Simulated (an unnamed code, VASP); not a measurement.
**CO2 in two plane-wave programs**

Aim: how closely do two programs agree when they are given the same cell, functional and k mesh? The cell is taken from a series of runs on this material, whose earlier steps may have relaxed, scaled, displaced or heated it; both programs get it as it stands.

Program: the unnamed code. Level of theory: plane waves, with VASP 6.6.1 beside it; HSE06. Results are calculated unless marked as measured.

### 1. The starting structure

The structure is orthorhombic, space group Pbca (No. 61). The conventional cell has a = 5.497 Å, b = 5.662 Å, c = 5.662 Å, α = 90.00°, β = 90.00°, γ = 90.00°. Nearest to C lie 2 O at 1.17 Å. O has 1 C at 1.17 Å nearest. Farther neighbours and most contacts between anions are not listed.

As a file:

```cif
data_structure
_symmetry_space_group_name_H-M 'P 1'
_symmetry_Int_Tables_number 1
_cell_length_a 5.6620
_cell_length_b 5.6620
_cell_length_c 5.4971
_cell_angle_alpha 90.000
_cell_angle_beta 90.000
_cell_angle_gamma 90.000
_cell_volume 176.23
loop_
_atom_site_label
_atom_site_type_symbol
_atom_site_fract_x
_atom_site_fract_y
_atom_site_fract_z
_atom_site_occupancy
C1 C 0.00000 0.00000 0.00000 1
C2 C 0.50000 0.00000 0.50000 1
C3 C 0.50000 0.50000 0.00000 1
C4 C 0.00000 0.50000 0.50000 1
O5 O 0.12114 0.11652 0.12330 1
O6 O 0.37886 0.88348 0.62330 1
O7 O 0.62114 0.38348 0.87670 1
O8 O 0.87886 0.61652 0.37670 1
O9 O 0.87886 0.88348 0.87670 1
O10 O 0.62114 0.11652 0.37670 1
O11 O 0.37886 0.61652 0.12330 1
O12 O 0.12114 0.38348 0.62330 1
```

### 2. VASP: single point, HSE06

With cell and atoms fixed, the geometry can't cause a difference; cores, projectors, grids and the points listed under the comparison can.

Lines of VASP's logs that name or quote its potential files are left out.

The run reads the wave functions of an earlier VASP run, which isn't shown here.

INCAR

```
SYSTEM = CO2
PREC = Accurate
ENCUT = 520
EDIFF = 1E-06
NELM = 100
ISMEAR = 0
SIGMA = 0.01
LREAL = .FALSE.
ALGO = Normal
LHFCALC = .TRUE.
AEXX = 0.25
GGA = PE
HFSCREEN = 0.208
LASPH = .TRUE.
NBANDS = 44
PRECFOCK = Fast
LORBIT = 11
LWAVE = .FALSE.
LCHARG = .FALSE.
NCORE = 8
ISIF = 2
```

POSCAR

```
CO2
1.0
    5.6619854784      0.0000000000      0.0000000000
    0.0000000000      5.6619854784      0.0000000000
    0.0000000000      0.0000000000      5.4970732800
C O
4 8
Direct
    0.0000000000      0.0000000000      0.0000000000
    0.5000000000      0.0000000000      0.5000000000
    0.5000000000      0.5000000000      0.0000000000
    0.0000000000      0.5000000000      0.5000000000
    0.1211378037      0.1165179679      0.1233015408
    0.3788621963      0.8834820321      0.6233015408
    0.6211378037      0.3834820321      0.8766984592
    0.8788621963      0.6165179679      0.3766984592
    0.8788621963      0.8834820321      0.8766984592
    0.6211378037      0.1165179679      0.3766984592
    0.3788621963      0.6165179679      0.1233015408
    0.1211378037      0.3834820321      0.6233015408
```

KPOINTS

```
Automatic mesh
0
Gamma
2 2 2
0 0 0
```

Potentials, in the order of the species: C and O (PBE family, release 64).

Run with:

```bash
> mpirun -np 8 vasp_std
```

Numbers of over 12 decimals in the logs are rounded to 6 here.

Log:

```text
[banner, memory and clock lines left out]
running    8 mpi-ranks, on    1 nodes
 distrk:  each k-point on    8 cores,    1 groups
 distr:  one band on    8 cores,    1 groups

 POSCAR found type information on POSCAR C O
 POSCAR found :  2 types and      12 ions
|                                                                             |
|           W    W    AA    RRRRR   N    N  II  N    N   GGGG   !!!           |
|           W    W   A  A   R    R  NN   N  II  NN   N  G    G  !!!           |
|           W    W  A    A  R    R  N N  N  II  N N  N  G       !!!           |
|           W WW W  AAAAAA  RRRRR   N  N N  II  N  N N  G  GGG   !            |
|           WW  WW  A    A  R   R   N   NN  II  N   NN  G    G                |
|           W    W  A    A  R    R  N    N  II  N    N   GGGG   !!!           |
|                                                                             |
|     For optimal performance we recommend to set                             |
|       NCORE = 2 up to number-of-cores-per-socket                            |
|     NCORE specifies how many cores store one orbital (NPAR=cpu/NCORE).      |
|     This setting can greatly improve the performance of VASP for DFT.       |
|     The default, NCORE=1 might be grossly inefficient on modern             |
|     multi-core architectures or massively parallel machines. Do your        |
|     Unfortunately you need to use the default for GW and RPA                |
|     calculations (for HF NCORE is supported but not extensively tested      |
|     yet).                                                                   |
|                                                                             |

 LDA part: xc-table for (Slater+PW92), standard interpolation
 found WAVECAR, reading the header
 POSCAR, INCAR and KPOINTS ok, starting setup
 FFT: planning ... GRIDC
 FFT: planning ... GRID_SOFT
 FFT: planning ... GRID
 reading WAVECAR
 the WAVECAR file was read successfully
 initial charge from wavefunction
 entering main loop
       N       E                     dE             d eps       ncg     rms          rms(c)
DAV:   1    -0.113736177690E+03   -0.11374E+03   -0.14285E+00   772   0.953E+00    0.154E+00
DAV:   2    -0.113723258929E+03    0.12919E-01   -0.20698E-01   808   0.247E+00    0.991E-01
DAV:   3    -0.113713271630E+03    0.99873E-02   -0.37445E-02   808   0.106E+00    0.535E-01
DAV:   4    -0.113713761688E+03   -0.49006E-03   -0.62418E-03   820   0.410E-01    0.308E-01
DAV:   5    -0.113712991990E+03    0.76970E-03   -0.12232E-03   732   0.210E-01    0.148E-01
DAV:   6    -0.113712935182E+03    0.56808E-04   -0.29817E-04   816   0.103E-01    0.837E-02
DAV:   7    -0.113712887770E+03    0.47412E-04   -0.13384E-05   812   0.230E-02    0.496E-02
DAV:   8    -0.113712876072E+03    0.11698E-04   -0.12608E-05   804   0.192E-02    0.294E-02
DAV:   9    -0.113712873435E+03    0.26372E-05   -0.19067E-06   388   0.925E-03    0.172E-02
DAV:  10    -0.113712872823E+03    0.61219E-06   -0.12816E-06   388   0.789E-03
   1 F= -.11371287E+03 E0= -.11371287E+03  d E =-.205646E-25
```

From OUTCAR (step 2):

```text
ion  position               nearest neighbor table
   1  0.000  0.000  0.000-   5 1.17   9 1.17
   2  0.500  0.000  0.500-   6 1.17  10 1.17
   3  0.500  0.500  0.000-   7 1.17  11 1.17
   4  0.000  0.500  0.500-   8 1.17  12 1.17
   5  0.121  0.117  0.123-   1 1.17
   6  0.379  0.883  0.623-   2 1.17
   7  0.621  0.383  0.877-   3 1.17
   8  0.879  0.617  0.377-   4 1.17
   9  0.879  0.883  0.877-   1 1.17
  10  0.621  0.117  0.377-   2 1.17
  11  0.379  0.617  0.123-   3 1.17
  12  0.121  0.383  0.623-   4 1.17

  LATTYP: Found a simple tetragonal cell.
 ALAT       =     5.6619854784
 C/A-ratio  =     0.9708737864

 Subroutine GETGRP returns: Found  8 space group operations
 (whereof  2 operations were pure point group operations)

The static configuration has the point symmetry S_2 .
 The point group associated with its full space group is D_2h.

 Found      8 irreducible k-points:

   k-points           NKPTS =      8   k-points in BZ     NKDIM =      8   number of bands    NBANDS=     44

   dimension x,y,z NGX =    42 NGY =   42 NGZ =   42
   dimension x,y,z NGXF=    84 NGYF=   84 NGZF=   84

   ENCUT  =  520.0 eV  38.22 Ry    6.18 a.u.  10.53 10.53 10.22*2*pi/ulx,y,z

   NELECT =      64.0000    total number of electrons

 k-points in reciprocal lattice and weights: Automatic mesh
   0.00000000  0.00000000  0.00000000       0.125
   0.50000000  0.00000000  0.00000000       0.125
   0.00000000  0.50000000  0.00000000       0.125
   0.50000000  0.50000000  0.00000000       0.125
   0.00000000  0.00000000  0.50000000       0.125
   0.50000000  0.00000000  0.50000000       0.125
   0.00000000  0.50000000  0.50000000       0.125
   0.50000000  0.50000000  0.50000000       0.125

  exchange ACFDT corr.  =         0.00000000  see jH, gK, PRB 81, 115126

 average (electrostatic) potential at core
       1 -55.1461       2 -55.1461       3 -55.1461       4 -55.1461       5 -71.4244
       6 -71.4244       7 -71.4244       8 -71.4244       9 -71.4244      10 -71.4244
      11 -71.4244      12 -71.4244

 E-fermi :  -4.7630

 k-point     1 :       0.0000    0.0000    0.0000
  band No.  band energies     occupation
    ...
     28      -5.0972      2.00000
     29      -5.0693      2.00000
     30      -5.0540      2.00000
     31      -4.8977      2.00000
     32      -4.8350      2.00000
     33       3.6533      0.00000
     34       5.1155      0.00000
     35       5.1530      0.00000
     36       5.1838      0.00000
     37       5.3958      0.00000
    ...

 k-point     2 :       0.5000    0.0000    0.0000
  band No.  band energies     occupation
    ...
     28      -5.2479      2.00000
     29      -5.1858      2.00000
     30      -5.1858      2.00000
     31      -4.9479      2.00000
     32      -4.9479      2.00000
     33       5.0368      0.00000
     34       5.0368      0.00000
     35       5.1824      0.00000
     36       5.1824      0.00000
     37       5.4952      0.00000
    ...

 k-point     3 :       0.0000    0.5000    0.0000
  band No.  band energies     occupation
    ...
     28      -5.2509      2.00000
     29      -5.1851      2.00000
     30      -5.1851      2.00000
     31      -4.9301      2.00000
     32      -4.9301      2.00000
     33       5.0905      0.00000
     34       5.0905      0.00000
     35       5.1607      0.00000
     36       5.1607      0.00000
     37       5.4717      0.00000
    ...

  Total       -1.6398981     -1.4655908     -1.3998017     -0.0000000      0.0000000      0.0000000
  in kB      -14.9093398    -13.3246030    -12.7264729     -0.0000000      0.0000000      0.0000000
  external PRESSURE =     -13.6534719 kB  Pullay stress =       0.0000000 kB

  energy-cutoff  :      520.00
  volume of cell :      176.23
      direct lattice vectors                 reciprocal lattice vectors
     5.661985478  0.000000000  0.000000000     0.176616490  0.000000000  0.000000000
     0.000000000  5.661985478  0.000000000     0.000000000  0.176616490  0.000000000
     0.000000000  0.000000000  5.497073280     0.000000000  0.000000000  0.181914984

 POSITION                                       TOTAL-FORCE (eV/Angst)
 -----------------------------------------------------------------------------------
      0.00000      0.00000      0.00000         0.000000      0.000000      0.000000
      2.83099      0.00000      2.74854         0.000000      0.000000      0.000000
      2.83099      2.83099      0.00000         0.000000      0.000000      0.000000
      0.00000      2.83099      2.74854         0.000000      0.000000      0.000000
      0.68588      0.65972      0.67780        -0.434187     -0.419693     -0.428373
      2.14511      5.00226      3.42633         0.434187      0.419693     -0.428373
      3.51687      2.17127      4.81928        -0.434187      0.419693      0.428373
      4.97610      3.49072      2.07074         0.434187     -0.419693      0.428373
      4.97610      5.00226      4.81928         0.434187      0.419693      0.428373
      3.51687      0.65972      2.07074        -0.434187     -0.419693      0.428373
      2.14511      3.49072      0.67780         0.434187     -0.419693     -0.428373
      0.68588      2.17127      3.42633        -0.434187      0.419693     -0.428373
 -----------------------------------------------------------------------------------
    total drift:                               -0.000001     -0.000001      0.000000

  FREE ENERGIE OF THE ION-ELECTRON SYSTEM (eV)
  ---------------------------------------------------
  free  energy   TOTEN  =      -113.7128728227 eV

  energy  without entropy=     -113.7128728227  energy(sigma->0) =     -113.71287282

 total charge
# of ion       s       p       d       tot
------------------------------------------
    1        0.947   1.780   0.000   2.726
    2        0.947   1.780   0.000   2.726
    3        0.947   1.780   0.000   2.726
    4        0.947   1.780   0.000   2.726
    5        1.609   3.583   0.000   5.192
    6        1.609   3.583   0.000   5.192
    7        1.609   3.583   0.000   5.192
    8        1.609   3.583   0.000   5.192
    9        1.609   3.583   0.000   5.192
   10        1.609   3.583   0.000   5.192
   11        1.609   3.583   0.000   5.192
   12        1.609   3.583   0.000   5.192
--------------------------------------------------
tot         16.657  35.785   0.000  52.442

[... 3 further parts left out ...]
```

The run ends at a pressure of -1.37 GPa, with forces up to 0.74 eV/Å.

(Continued in part 2 of 2.)

[Lines on the potential files, build, host, timing and source positions are cut from VASP's logs without a mark.]

[Logs are printed without paths, hosts, clocks, repeated set-up lines and the standing remarks that a program may print on its own settings, such as how far it seeks lower states.]

[Hosts, paths, dates, database ids (printed as entryN), source tags and the programs' standing remarks are cut or masked in the printed files.]

[VASP runs that did not converge can be left out without a line of their own.]
